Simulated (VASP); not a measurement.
# YRh (Pm-3m) in VASP: notebook, part 2 of 2

VASP 6.6.1. Earlier steps stand in the parts before.

### 5 Single point, r2SCAN (21.14 Å³/atom)

This run uses another cell than the first one, of 21.14 Å³/atom.

Input file POSCAR:

```
YRh
1.0
    3.4836185788      0.0000000000      0.0000000000
    0.0000000000      3.4836185788      0.0000000000
    0.0000000000      0.0000000000      3.4836185788
Y Rh
1 1
Direct
    0.5000000000      0.5000000000      0.5000000000
    0.0000000000      0.0000000000      0.0000000000
```

Input file INCAR.step1:

```
SYSTEM = YRh
ALGO = Normal ; EDIFF = 1E-4
ENCUT = 520 ; GGA = PE
ISMEAR = 0 ; LASPH = .True.
LCHARG = .False. ; LREAL = .False.
LWAVE = .True. ; NBANDS = 20
NELM = 60 ; PREC = Accurate
SIGMA = 0.1
```

Input file INCAR.step2:

```
SYSTEM = YRh
ALGO = Normal ; EDIFF = 1E-6
ENCUT = 520 ; ISIF = 2
ISMEAR = 0 ; ISTART = 1
LASPH = .True. ; LCHARG = .False.
LMIXTAU = .True. ; LREAL = .False.
LWAVE = .False. ; METAGGA = R2SCAN
NBANDS = 20 ; NELM = 60
PREC = Accurate ; SIGMA = 0.1
```

Input file KPOINTS:

```
k-points
0
Gamma
  12 12 12
  0 0 0
```

Potentials or basis: VASP PAW PBE potentials, release 64 (Y_sv, Rh_pv).

Launch:

```bash
cat potpaw_PBE.64/Y_sv/POTCAR potpaw_PBE.64/Rh_pv/POTCAR > POTCAR
cp INCAR.step1 INCAR
mpirun -np 1 vasp_std > vasp.out
cp INCAR.step2 INCAR
mpirun -np 1 vasp_std > vasp.out
```

OUTCAR:

```text
SYSTEM = YRh
   EDIFF = 1E-6
   ENCUT = 520
   ISIF = 2
   ISMEAR = 0
   ISTART = 1
   LASPH = .True.
   LREAL = .False.
   METAGGA = R2SCAN
   NELM = 60
   PREC = Accurate

 ion  position               nearest neighbor table
   1  0.500  0.500  0.500-   2 3.02   2 3.02   2 3.02   2 3.02   2 3.02   2 3.02   2 3.02   2 3.02

   2  0.000  0.000  0.000-   1 3.02   1 3.02   1 3.02   1 3.02   1 3.02   1 3.02   1 3.02   1 3.02

  LATTYP: Found a simple cubic cell.
 ALAT       =     3.4836185788

  Lattice vectors:

 A1 = (   3.4836185788,   0.0000000000,   0.0000000000)
 A2 = (   0.0000000000,   3.4836185788,   0.0000000000)
 A3 = (   0.0000000000,   0.0000000000,   3.4836185788)

Analysis of symmetry for initial positions (statically):
=====================================================================
 Subroutine PRICEL returns:
 Original cell was already a primitive cell.

 Routine SETGRP: Setting up the symmetry group for a
 simple cubic supercell.

 Subroutine GETGRP returns: Found 48 space group operations
 (whereof 48 operations were pure point group operations)
 out of a pool of 48 trial point group operations.

The static configuration has the point symmetry O_h .
[... 158 lines left out ...]
  free energy    TOTEN  =       -46.16737648 eV

  energy without entropy =      -46.16047178  energy(sigma->0) =      -46.16392413

 E-fermi :   6.1146     XC(G=0): -12.1593

 val. band max:        6.1131505003   @ k =   0.5000   0.3333   0.1667
 cond. band min:       6.1423668597   @ k =   0.5000   0.3333   0.0833
 fundamental gap:      0.0292163595
 Fermi energy:         6.1146360125

 k-point     1 :       0.0000    0.0000    0.0000
  band No.  band energies     occupation
      1     -41.1455      2.00000
      2     -41.1455      2.00000
      3     -41.1455      2.00000
      4     -37.7758      2.00000
      5     -16.9376      2.00000
      6     -16.9376      2.00000
[... 541 lines left out ...]
     19      12.7488      0.00000
     20      16.3722      0.00000

 [... further k-points ...]

------------------------ aborting loop because EDIFF is reached ----------------------------------------

  FORCE on cell =-STRESS in cart. coord.  units (eV):
  Direction    XX          YY          ZZ          XY          YZ          ZX
  --------------------------------------------------------------------------------------
  -------------------------------------------------------------------------------------
  Total       -1.5355689     -1.5355689     -1.5355689     -0.0000000      0.0000000     -0.0000000
  in kB      -58.1953263    -58.1953263    -58.1953263     -0.0000000      0.0000000     -0.0000000
  external PRESSURE =     -58.1953263 kB  Pullay stress =       0.0000000 kB

 VOLUME and BASIS-vectors are now :
 -----------------------------------------------------------------------------
  energy-cutoff  :      520.00
  volume of cell :       42.28
      direct lattice vectors                 reciprocal lattice vectors
     3.483618579  0.000000000  0.000000000     0.287057833  0.000000000  0.000000000
     0.000000000  3.483618579  0.000000000     0.000000000  0.287057833  0.000000000
     0.000000000  0.000000000  3.483618579     0.000000000  0.000000000  0.287057833

 POSITION                                       TOTAL-FORCE (eV/Angst)
 -----------------------------------------------------------------------------------
      1.74181      1.74181      1.74181         0.000000      0.000000      0.000000
      0.00000      0.00000      0.00000         0.000000      0.000000      0.000000
 -----------------------------------------------------------------------------------
    total drift:                               -0.000000      0.000000      0.000000

  FREE ENERGIE OF THE ION-ELECTRON SYSTEM (eV)
  ---------------------------------------------------
  free  energy   TOTEN  =       -46.1673764812 eV

  energy  without entropy=      -46.1604717792  energy(sigma->0) =      -46.16392413
```

OSZICAR.step1:

```text
N       E                     dE             d eps       ncg     rms          rms(c)
DAV:   1     0.200479137362E+03    0.20048E+03   -0.14890E+04  3376   0.133E+03
DAV:   2    -0.785733889121E+01   -0.20834E+03   -0.20352E+03  3672   0.371E+02
DAV:   3    -0.157004597926E+02   -0.78431E+01   -0.77531E+01  5396   0.619E+01
DAV:   4    -0.158994371601E+02   -0.19898E+00   -0.19839E+00  4108   0.685E+00
DAV:   5    -0.159032333354E+02   -0.37962E-02   -0.37955E-02  4384   0.763E-01    0.311E+01
DAV:   6    -0.154435310592E+02    0.45970E+00   -0.68378E-01  3924   0.469E+00    0.222E+01
DAV:   7    -0.156232120886E+02   -0.17968E+00   -0.33570E+00  3924   0.120E+01    0.574E+00
DAV:   8    -0.153569117517E+02    0.26630E+00   -0.22729E+00  3864   0.743E+00    0.224E+00
DAV:   9    -0.153361437457E+02    0.20768E-01   -0.12947E-01  3680   0.182E+00    0.589E-01
DAV:  10    -0.153361176084E+02    0.26137E-04   -0.55755E-03  3876   0.468E-01    0.390E-01
DAV:  11    -0.153360174972E+02    0.10011E-03   -0.39763E-04  3288   0.137E-01    0.510E-02
DAV:  12    -0.153360213147E+02   -0.38175E-05   -0.23058E-05  2052   0.318E-02
   1 F= -.15336021E+02 E0= -.15332378E+02  d E =-.728740E-02
```

Wall time 99 s (1 thread of Intel Xeon 6975P-C (Granite Rapids), shared host); peak memory 0.24 GiB.

What came out:

```yaml
Free_energy: -46.1674 eV
Pressure: -5.8 GPa
Band_gap_on_the_k_mesh: zero (bands 13 and 14 overlap by 0.86 eV)
```

Levels at points of the mesh, in eV from the Fermi level:
| k point | band 11 | band 12 | band 13 | band 14 | band 15 | band 16 |
| --- | --- | --- | --- | --- | --- | --- |
| (0.00, 0.00, 0.00) | -1.66 | -1.66 | -1.66 | 2.39 | 2.39 | 5.87 |
| (0.50, 0.00, 0.00) | -1.85 | -1.85 | -1.37 | 0.34 | 0.74 | 2.51 |
| (0.50, 0.50, 0.00) | -2.55 | -0.62 | 0.28 | 1.57 | 1.57 | 2.99 |
| (0.50, 0.50, 0.50) | -0.89 | -0.89 | -0.89 | -0.57 | -0.57 | 4.90 |

Caveat: the cell stands under tension; the PAW data sets were made with another functional, which shifts forces and pressure a little.

### 6 Summary

```csv
cell,gap on the mesh (eV),pressure (GPa)
"a = 3.347 Å, 2 atoms",none,8.5
"a = 3.382 Å, 2 atoms",none,4.0
"a = 3.450 Å, 2 atoms",none,-3.0
"a = 3.484 Å, 2 atoms",none,-5.8
```

Alike in all rows: task single point; level r2SCAN; potentials or basis VASP PAW PBE potentials, release 64 (Y_sv, Rh_pv); no spin polarisation; k mesh 12 × 12 × 12; cutoff (eV) 520; smearing gaussian 0.1 eV.

Caveats: the PAW data sets were made with another functional, which shifts forces and pressure a little; the cell stands under pressure (at least some runs); the cell stands under tension (at least some runs).

Absolute energies hang on the potentials; compare differences alone.
